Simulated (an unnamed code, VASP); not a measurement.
## Cross-check of BaO (Fm-3m) between VASP and the unnamed code

Aim: how closely do two programs agree when they are given the same cell, functional and k mesh? The cell is taken from a series of runs on this material, whose earlier steps may have relaxed, scaled, displaced or heated it; both programs get it as it stands.

Program: the unnamed code. Level of theory: plane waves, with VASP 6.6.1 beside it; PBEsol. Results are calculated unless marked as measured.

## Step 1: Starting point

Symmetry: Fm-3m, No. 225, cubic system. The conventional cell has a = 5.581 Å, b = 5.581 Å, c = 5.581 Å, α = 90.00°, β = 90.00°, γ = 90.00°. Ba has 6 O at 2.79 Å nearest. Nearest to O lie 6 Ba at 2.79 Å. Farther neighbours and most contacts between anions are not listed.

Structure file:

```xyz
2
Lattice="0.0000 2.7904 2.7904 2.7904 0.0000 2.7904 2.7904 2.7904 0.0000" Properties=species:S:1:pos:R:3 pbc="T T T"
Ba    0.0000    0.0000    0.0000
O     2.7904    2.7904    2.7904
```

## Step 2: VASP: relaxation of cell and atoms, PBEsol

The relaxed volume is the usual yardstick between codes: in a stiff, nearly cubic crystal its relative difference is about their pressure difference at one cell divided by the bulk modulus.

Lines of VASP's logs that name or quote its potential files are left out.

The input, INCAR:

```
SYSTEM = BaO
PREC = Accurate ; ENCUT = 600
EDIFF = 1E-6 ; ISMEAR = 0
SIGMA = 0.01 ; LREAL = .False.
LASPH = .True. ; NELM = 100
ALGO = Normal ; ISIF = 3
LWAVE = .False. ; LCHARG = .False.
GGA = PS ; IBRION = 2
NSW = 80 ; EDIFFG = -0.005
```

The input, POSCAR:

```
BaO
1.0
    0.0000000000      2.7903917000      2.7903917000
    2.7903917000      0.0000000000      2.7903917000
    2.7903917000      2.7903917000      0.0000000000
Ba O
1 1
Direct
    0.0000000000      0.0000000000      0.0000000000
    0.5000000000      0.5000000000      0.5000000000
```

The input, KPOINTS:

```
Automatic mesh
0
Gamma
  9 9 9
  0 0 0
```

PAW data sets: Ba_sv and O (PBE family, release 64).

Started as:

```
$ mpirun -np 1 vasp_std > vasp.out
```

Numbers of over 12 decimals in the logs are rounded to 6 here.

The log of the run:

```text
[banner, memory and clock lines left out]
POSCAR found type information on POSCAR BaO
 POSCAR found :  2 types and       2 ions
|                                                                             |
|                                                                             |
|     You enforced a specific xc type in the INCAR file but a different       |
|     [... a line on the potential file left out ...]
|     I HOPE YOU KNOW WHAT YOU ARE DOING!                                     |
|                                                                             |

 LDA part: xc-table for (Slater+PW92), standard interpolation
 POSCAR, INCAR and KPOINTS ok, starting setup
 FFT: planning ... GRIDC
 FFT: planning ... GRID_SOFT
 FFT: planning ... GRID
 WAVECAR not read
 entering main loop
N       E                     dE             d eps       ncg     rms          rms(c)
DAV:   1     0.993845971832E+02    0.99385E+02   -0.86591E+03   840   0.138E+03
DAV:   2    -0.987943360992E+01   -0.10926E+03   -0.99546E+02  1284   0.240E+02
DAV:   3    -0.146736743207E+02   -0.47942E+01   -0.47422E+01  1100   0.542E+01
DAV:   4    -0.147458057106E+02   -0.72131E-01   -0.72061E-01  1028   0.658E+00
DAV:   5    -0.147469591910E+02   -0.11535E-02   -0.11534E-02  1088   0.727E-01    0.893E+00
DAV:   6    -0.126545110047E+02    0.20924E+01   -0.11996E+01   976   0.253E+01    0.640E+00
DAV:   7    -0.124298746690E+02    0.22464E+00   -0.10482E+00   948   0.853E+00    0.214E+00
DAV:   8    -0.123921281826E+02    0.37746E-01   -0.99215E-02   932   0.341E+00    0.479E-01
DAV:   9    -0.123945466743E+02   -0.24185E-02   -0.64326E-03  1208   0.684E-01    0.169E-01
DAV:  10    -0.123952996456E+02   -0.75297E-03   -0.16087E-03   984   0.361E-01    0.577E-02
DAV:  11    -0.123951991769E+02    0.10047E-03   -0.25147E-04  1072   0.146E-01    0.130E-02
DAV:  12    -0.123952068776E+02   -0.77007E-05   -0.24565E-05   944   0.459E-02    0.930E-03
DAV:  13    -0.123952041313E+02    0.27463E-05   -0.11294E-05  1068   0.249E-02    0.426E-03
DAV:  14    -0.123952041875E+02   -0.56160E-07   -0.90618E-07   580   0.877E-03
   1 F= -.12395204E+02 E0= -.12395204E+02  d E =-.123952E+02
       N       E                     dE             d eps       ncg     rms          rms(c)
DAV:   1    -0.125547626357E+02   -0.15956E+00   -0.35924E+00   904   0.179E+01    0.288E+00
DAV:   2    -0.124355138574E+02    0.11925E+00   -0.61484E-01   868   0.635E+00    0.938E-01
DAV:   3    -0.124062299168E+02    0.29284E-01   -0.80395E-02   956   0.262E+00    0.455E-01
DAV:   4    -0.124003237392E+02    0.59062E-02   -0.36268E-02  1216   0.147E+00    0.149E-01
DAV:   5    -0.124004042130E+02   -0.80474E-04   -0.22086E-04  1008   0.164E-01    0.125E-01
DAV:   6    -0.124008957967E+02   -0.49158E-03   -0.83385E-04   964   0.257E-01    0.518E-02
DAV:   7    -0.124008725330E+02    0.23264E-04   -0.64674E-05   956   0.703E-02    0.348E-02
DAV:   8    -0.124008706925E+02    0.18405E-05   -0.21129E-05   920   0.384E-02    0.541E-03
DAV:   9    -0.124008704507E+02    0.24178E-06   -0.10763E-06   556   0.101E-02
   2 F= -.12400870E+02 E0= -.12400870E+02  d E =-.566626E-02
       N       E                     dE             d eps       ncg     rms          rms(c)
DAV:   1    -0.124154541265E+02   -0.14583E-01   -0.31060E-01   900   0.522E+00    0.838E-01
DAV:   2    -0.124051485416E+02    0.10306E-01   -0.54651E-02   868   0.188E+00    0.272E-01
DAV:   3    -0.124026543246E+02    0.24942E-02   -0.70086E-03   964   0.765E-01    0.141E-01
DAV:   4    -0.124021098243E+02    0.54450E-03   -0.31888E-03  1180   0.436E-01    0.409E-02
DAV:   5    -0.124021188479E+02   -0.90235E-05   -0.19277E-05   996   0.473E-02    0.322E-02
DAV:   6    -0.124021432624E+02   -0.24414E-04   -0.45055E-05   996   0.618E-02    0.129E-02
DAV:   7    -0.124021444370E+02   -0.11746E-05   -0.53668E-06   956   0.203E-02    0.529E-03
DAV:   8    -0.124021451850E+02   -0.74799E-06   -0.26642E-07   448   0.539E-03
   3 F= -.12402145E+02 E0= -.12402145E+02  d E =-.694100E-02
[... lines that VASP prints between these steps are left out, but for these:]
 reached required accuracy - stopping structural energy minimisation
```

OUTCAR, selected parts (step 2):

```text
 ion  position               nearest neighbor table
   1  0.000  0.000  0.000-   2 2.79   2 2.79   2 2.79   2 2.79   2 2.79   2 2.79
   2  0.500  0.500  0.500-   1 2.79   1 2.79   1 2.79   1 2.79   1 2.79   1 2.79

----------------------------------------------------------------------------------------

  volume of cell :      43.4536

  direct lattice vectors                    reciprocal lattice vectors
     0.000000000  2.790391700  2.790391700    -0.179186313  0.179186313  0.179186313
     2.790391700  0.000000000  2.790391700     0.179186313 -0.179186313  0.179186313
     2.790391700  2.790391700  0.000000000     0.179186313  0.179186313 -0.179186313

 Following reciprocal coordinates:
            Coordinates               Weight
  0.000000  0.000000  0.000000      1.000000
  0.111111  0.000000  0.000000      8.000000
  0.222222  0.000000  0.000000      8.000000
  0.333333  0.000000  0.000000      8.000000
  0.444444  0.000000  0.000000      8.000000
  0.111111  0.111111  0.000000      6.000000
  0.222222  0.111111  0.000000     24.000000
  0.333333  0.111111  0.000000     24.000000
  0.444444  0.111111  0.000000     24.000000
 -0.444444  0.111111  0.000000     24.000000
 -0.333333  0.111111  0.000000     24.000000
 -0.222222  0.111111  0.000000     24.000000
 -0.111111  0.111111  0.000000     12.000000
  0.222222  0.222222  0.000000      6.000000
  0.333333  0.222222  0.000000     24.000000
  0.444444  0.222222  0.000000     24.000000
 -0.444444  0.222222  0.000000     24.000000
 -0.333333  0.222222  0.000000     24.000000
 -0.222222  0.222222  0.000000     12.000000
  0.333333  0.333333  0.000000      6.000000
  0.444444  0.333333  0.000000     24.000000
 -0.444444  0.333333  0.000000     24.000000
 -0.333333  0.333333  0.000000     12.000000
  0.444444  0.444444  0.000000      6.000000
 [... further k-points ...]
   k-points           NKPTS =     35   k-points in BZ     NKDIM =     35   number of bands    NBANDS=     12
[...]
2     -13.8549      2.00000
      3      -8.8896      2.00000
      4      -8.8216      2.00000
      5      -8.7901      2.00000
      6      -0.0162      2.00000
      7       0.3778      2.00000
      8       0.4920      2.00000
      9       6.2717      0.00000
     10       7.9629      0.00000
     11       8.9846      0.00000
     12       9.6564      0.00000

 k-point    10 :      -0.4444    0.1111    0.0000
  band No.  band energies     occupation
      1     -23.8308      2.00000
      2     -13.9102      2.00000
      3      -8.9739      2.00000
      4      -8.8098      2.00000
      5      -8.7494      2.00000
      6      -0.1361      2.00000
      7       0.2899      2.00000
      8       0.4528      2.00000
      9       6.5991      0.00000
     10       8.0880      0.00000
     11       8.9655      0.00000
     12      10.0280      0.00000

 k-point    11 :      -0.3333    0.1111    0.0000
  band No.  band energies     occupation
      1     -23.8712      2.00000
      2     -13.8164      2.00000
      3      -8.9820      2.00000
      4      -8.7472      2.00000
      5      -8.6809      2.00000
      6      -0.0742      2.00000
      7       0.2921      2.00000
      8       0.7569      2.00000
      9       6.3423      0.00000
     10       7.9915      0.00000
     11       8.2645      0.00000
     12       9.2544      0.00000

 k-point    12 :      -0.2222    0.1111    0.0000
  band No.  band energies     occupation
      1     -23.9518      2.00000
      2     -13.6207      2.00000
      3      -8.8945      2.00000
      4      -8.6723      2.00000
      5      -8.6159      2.00000
      6       0.2079      2.00000
      7       0.5015      2.00000
      8       1.1173      2.00000
      9       6.0021      0.00000
     10       7.2301      0.00000
     11       7.3875      0.00000
     12       8.2911      0.00000

 [... further k-points ...]

------------------------ aborting loop because EDIFF is reached ----------------------------------------

  FORCE on cell =-STRESS in cart. coord.  units (eV):
  Direction    XX          YY          ZZ          XY          YZ          ZX
  --------------------------------------------------------------------------------------
  augment    -2.74997    -2.74997    -2.74997    -0.00002    -0.00002    -0.00002
  -------------------------------------------------------------------------------------
  Total       -0.0013201     -0.0013201     -0.0013201     -0.0000000      0.0000000     -0.0000000
  in kB       -0.0499818     -0.0499818     -0.0499818     -0.0000000      0.0000000     -0.0000000
  external PRESSURE =      -0.0499818 kB  Pullay stress =       0.0000000 kB

 VOLUME and BASIS-vectors are now :
 -----------------------------------------------------------------------------
  energy-cutoff  :      600.00
  volume of cell :       42.32
      direct lattice vectors                 reciprocal lattice vectors
     0.000000000  2.765835384  2.765835384    -0.180777209  0.180777209  0.180777209
     2.765835384 -0.000000000  2.765835384     0.180777209 -0.180777209  0.180777209
     2.765835384  2.765835384 -0.000000000     0.180777209  0.180777209 -0.180777209

 POSITION                                       TOTAL-FORCE (eV/Angst)
 -----------------------------------------------------------------------------------
      0.00000      0.00000     -0.00000        -0.000000     -0.000000     -0.000000
      2.76584      2.76584      2.76584         0.000000      0.000000      0.000000
 -----------------------------------------------------------------------------------
    total drift:                                0.000000     -0.000000      0.000000

  FREE ENERGIE OF THE ION-ELECTRON SYSTEM (eV)
  ---------------------------------------------------
  free  energy   TOTEN  =       -12.4021451850 eV

  energy  without entropy=      -12.4021451850  energy(sigma->0) =      -12.40214518

 reached required accuracy - stopping structural energy minimisation

[... 12 further parts left out ...]
```

CONTCAR:

```
BaO
   1.00000000000000
     0.0000000000000000    2.7658353842025756    2.7658353842025756
     2.7658353842025756   -0.0000000000000000    2.7658353842025756
     2.7658353842025756    2.7658353842025756   -0.0000000000000000
  Ba              O
     1     1
Direct
     0.0000000000000000    0.0000000000000000    0.0000000000000000
     0.5000000000000000    0.5000000000000000    0.5000000000000000
```

## Step 3: unnamed code: relaxation of cell and atoms, PBEsol

The unnamed code runs on its default PAW (the set named soft_2) files.

The same cell, functional and mesh now go to the unnamed code.

The input, input.yaml:

```yaml
crystal:
  lattice:
    - [0.0, 2.7903917, 2.7903917]
    - [2.7903917, 0.0, 2.7903917]
    - [2.7903917, 2.7903917, 0.0]
  atoms:
    - { symbol: Ba, position: [0.0, 0.0, 0.0] }
    - { symbol: O, position: [0.5, 0.5, 0.5] }
basis:
  ecutwfc: 420
  xc_grid: 2
hamiltonian:
  xc: pbesol
kpoints:
  mp_grid: { grid: [9, 9, 9] }
scf:
  occupations: { method: fixed }
  max_iter: 100
relax:
  f_tol: 0.005
  max_steps: 60
  cell: {}
output:
  forces: true
  stress: true
checkpoint:
  write: "../cell.run"
  compress: false
  write_wavefunctions: false
  write_every: 100000
```

Started as:

```
$ dft run input.yaml --threads 8 --pin off --max-ram 14131MiB --backend cpu --events-out ev --progress --plain --runs-dir out
```

The log of the run:

```text
Engine: dft, aarch64-unknown-linux-gnu
Pseudopotentials: kind: paw
Pseudopotential: Ba, paw, valence charge 10, recommended cutoff 420 eV (normal), Ba.paw
Pseudopotential: O, paw, valence charge 6, recommended cutoff 420 eV (normal), O.paw
Functional definition: PBEsol
  exchange = pbesol_x
  correlation = pbesol_c
Crystal: 2 atoms, lattice volume = 43.454 Å³
Basis set: ecut = 420 eV, 869 PW (Γ), exchange–correlation on 54×54×54 points (8 copies of the dense FFT grid, shifted against one another)
Bands: 12, of which v1, the nominal top of the filled ones, is band 8 counted from 1 (7 counted from 0)
Symmetry: 48 space group operations
Space group: Fm-3m (ITA 225), of the structure as read, at distance tolerance 3.5e-5 Å
k-points: 35 of 729
Non-local potential: Ba, projectors of the file, l = 0: 3, l = 1: 2, l = 2: 2, l = 3: 2
Non-local potential: O, projectors of the file, l = 0: 2, l = 1: 2, l = 2: 1
PAW form: soft (Blöchl's): semilocal exchange-correlation on the pseudo side does not see the compensation charge
PAW frozen core: Ba, regenerated for the run's functional, and the local potential with it (the file was generated under x = pbe(κ = 0.804, μ = 0.219515), c = pbe(β = 0.066725))
PAW frozen core: O, regenerated for the run's functional, and the local potential with it (the file was generated under x = pbe(κ = 0.804, μ = 0.219515), c = pbe(β = 0.066725))
PAW one-centre angular grid: Ba, 194 points (default); XC on 64 Gauss nodes
PAW one-centre angular grid: O, 110 points (default); XC on 64 Gauss nodes
Initial density: superposition of atomic densities (neutral atoms: chi_scale 0, normalization atom), corrected by the library's trained network
Initial wavefunctions: pseudopotential atomic-orbital guess
Functional: x = pbesol(κ = 0.804, μ = 0.123457), c = pbesol(β = 0.046)
SCF iter   1: F=—  HF=-6426.083721 eV  |F-HF|=—  |Δ(HF+E_count)|=         —  Δρ=1.39e-2  dr2=8.50e-2  ethr=1.77e-3  ⟨swp⟩=5.1  Hψ=2435  notcnv=0  defer=57
preconditioner: auto → none  [insulator: Δε(μ)=1.863 eV  Ē_g=13.018 eV  n_scr=14 (ndim 8)  ℏωp=21.1 eV  f_vac=0.000  ε∞_Penn≈3.6]
SCF iter   2: F=—  HF=-6426.088990 eV  |F-HF|=—  |Δ(HF+E_count)|=   5.27e-3  Δρ=1.65e-2  dr2=1.13e-1  ethr=5.31e-4  ⟨swp⟩=2.5  Hψ=1040  notcnv=0  defer=65
SCF iter   3: F=—  HF=-6426.065571 eV  |F-HF|=—  |Δ(HF+E_count)|=   2.34e-2  Δρ=2.00e-3  dr2=1.43e-3  ethr=5.31e-4  ⟨swp⟩=2.4  Hψ=605  notcnv=0  defer=64
SCF iter   4: F=—  HF=-6426.065374 eV  |F-HF|=—  |Δ(HF+E_count)|=   1.97e-4  Δρ=4.59e-4  dr2=6.21e-5  ethr=8.95e-6  ⟨swp⟩=2.7  Hψ=627  notcnv=0  defer=68
SCF iter   5: F=—  HF=-6426.065360 eV  |F-HF|=—  |Δ(HF+E_count)|=   1.34e-5  Δρ=3.11e-5  dr2=5.15e-7  ethr=3.88e-7  ⟨swp⟩=2.1  Hψ=569  notcnv=0  defer=63
SCF iter   6: F=-6426.065360 eV  HF=-6426.065360 eV  |F-HF|=1.30e-9  |Δ(HF+E_count)|=   1.81e-7  Δρ=3.91e-6  dr2=3.27e-9  ethr=6.25e-10  ⟨swp⟩=5.1  Hψ=1556  notcnv=0
SCF 1 converged in 6 iterations: F = -6426.065360 eV  dr2 = 3.27e-9
  greatest PAW one-centre occupation: 0.955 electrons in one spin orbital (limit 2), on the Ba atom at site 0 (counted from 0), in its partial waves of l = 0
relax step   1: F+E_penalty+E_count = -6426.06536019 eV  Δ(F+E_penalty+E_count) = +0.000e0 eV  max|allowed force component| = 9.368e-30 eV/Å  Δτ_max = 0.0000 Å  P = -3.424 GPa  Ω = 43.454 Å³  (6 SCF iters, dr2 threshold 1.00e-7 eV, accepted)
[...]
relax step   4: F+E_penalty+E_count = -6426.09174663 eV  Δ(F+E_penalty+E_count) = -1.223e-3 eV  max|allowed force component| = 4.957e-29 eV/Å  Δτ_max = 0.0000 Å  P = +0.048 GPa  Ω = 41.411 Å³  energy of the carried Pulay correction = +3.918e-3 eV  (4 SCF iters, dr2 threshold 2.00e-7 eV, accepted)
[...]
relax step   5: F+E_penalty+E_count = -6426.08875426 eV  Δ(F+E_penalty+E_count) = +2.992e-3 eV  max|allowed force component| = 3.951e-29 eV/Å  Δτ_max = 0.0000 Å  P = -0.091 GPa  Ω = 41.411 Å³  stress off target by 9.07e-2 GPa  SCF on the basis re-selected at this cell (its energy is not comparable with the rows above)  (6 SCF iters)
[...]
relax step   6: F+E_penalty+E_count = -6426.08885516 eV  Δ(F+E_penalty+E_count) = -1.009e-4 eV  max|allowed force component| = 5.798e-29 eV/Å  Δτ_max = 0.0000 Å  P = -0.004 GPa  Ω = 41.365 Å³  energy of the carried Pulay correction = +8.757e-5 eV  (4 SCF iters, dr2 threshold 2.06e-8 eV, accepted)
[...]
relax step   7: F+E_penalty+E_count = -6426.08876188 eV  Δ(F+E_penalty+E_count) = +9.328e-5 eV  max|allowed force component| = 4.549e-29 eV/Å  Δτ_max = 0.0000 Å  P = -0.006 GPa  Ω = 41.365 Å³  stress off target by 5.75e-3 GPa  SCF on the basis re-selected at this cell (its energy is not comparable with the rows above)  (7 SCF iters)
basis re-selected at this cell: Δ(F+E_penalty+E_count) = +9.328e-5 eV, ΔP = -0.002 GPa vs the last step (what re-selecting the basis moved, of the pressure what is left beyond the Pulay correction that the steps carried, after the strain that the cell walked since its last selection, with what the two solves' SCF thresholds leave and, on support functions, any second-order correction that the steps lacked; it is no m [...]
SCF converged after 7 iterations
Free energy (F): -6426.088762 eV
Harris-Foulkes:  -6426.088762 eV  (|F-HF|=2.73e-12)
Internal energy: -6426.088762 eV  (E = F + TS)
E sigma→0 (E₀):  -6426.088762 eV
Fermi energy:    8.753239 eV
--- Per-component energies (eV) ---
  E_band       = -11.504704
  E_kinetic    = 344.695451
  E_local      = -549.684755  (includes V_loc(G=0)·N_el)
  E_nonlocal   = 106.723100
  E_hartree    = 195.190695
  E_xc         = -241.616971
  E_vxc        = -231.582065  (∫ρ·V_xc dr)
  E_paw        = -5292.336257  (= ΣΔE_a)
  E_vpaw       = -72.040206  (= ΣTr[D̂ρ^β])
  E_aug_tail   = 0.002388  (compensation charges beyond the density's cutoff)
  E_ewald      = -989.249134
  E_core_change = 0.186721  (= ΣΔE_core)
  E_smearing   = -0.000000  (= −TS)
  E_closure    = 0.000000  (closes the sum)
  Σ components = -6426.088762   (vs F -6426.088762, Δ=0.00e0)
--- Forces (eV/Å), atoms counted from 1 ---
  atom   1  Ba    -0.00000000     0.00000000     0.00000000
  atom   2  O      0.00000000    -0.00000000     0.00000000
  max |Σ_I F_I| component: 8.57e-29 eV/Å
--- Stress (GPa, compression-positive) ---
       -0.005750      -0.000000      -0.000000
       -0.000000      -0.005750      -0.000000
       -0.000000      -0.000000      -0.005750
  P = ⅓ Tr σ = -0.0058 GPa (-0.058 kbar)
--- Relaxed structure (5 steps of the walk, 4 accepted, 2 SCFs on fresh bases) ---
  F+E_penalty+E_count = -6426.08876188 eV   max|allowed force component| = 4.549e-29 eV/Å   (the final SCF, on the basis selected at the relaxed cell)
  cell:  # Å, volume = 41.3653 Å³
    - [0, 2.744957, 2.744957]
    - [2.744957, 0, 2.744957]
    - [2.744957, 2.744957, 0]
  atoms:
    - { symbol: Ba, position: [0, 0, 0] }
    - { symbol: O, position: [0.500000, 0.500000, 0.500000] }
```

The job ended after 2.4 s (8 threads of Arm Neoverse V2, shared host; peak memory 0.33 GiB).

## Step 4: Comparison

Known differences besides the potentials themselves: fixed occupations in the unnamed code, narrow Gaussian smearing in VASP; the cutoff is 420 eV in the unnamed code and 600 eV in VASP; the unnamed code makes its cores anew for this functional, VASP keeps those of its PBE data sets; the unnamed code adds a Pulay correction to the stress that steers its cell, VASP none. Total energies have different zeros and are not compared.

Both answers:

| quantity | unnamed code | VASP | difference |
| --- | --- | --- | --- |
| volume (Å³) | 41.37 | 42.32 | -2.25 % |
| edge a after relaxation, in the typed setting (Å) | 3.882 | 3.912 | -0.75 % |

## Step 5: What came out

- difference in volume (relaxation of cell and atoms, PBEsol): -2.2 %

The difference in volume is -2.2 % (relaxation of cell and atoms, PBEsol), beyond the 1.2 % picked in this series as the mark of a large difference, as far as the stopping tolerances let one tell. What causes the difference of the relaxation of cell and atoms, PBEsol pair stays open here. Such differences can come from data sets, numerical settings and the points named under the comparisons, not from the functional's error against experiment.

[Lines on the potential files, build, host, timing and source positions are cut from VASP's logs without a mark.]

[Logs are printed without paths, hosts, clocks, repeated set-up lines and the standing remarks that a program may print on its own settings, such as how far it seeks lower states.]

[Hosts, paths, dates, database ids (printed as entryN), source tags and the programs' standing remarks are cut or masked in the printed files.]

[VASP runs that did not converge can be left out without a line of their own.]
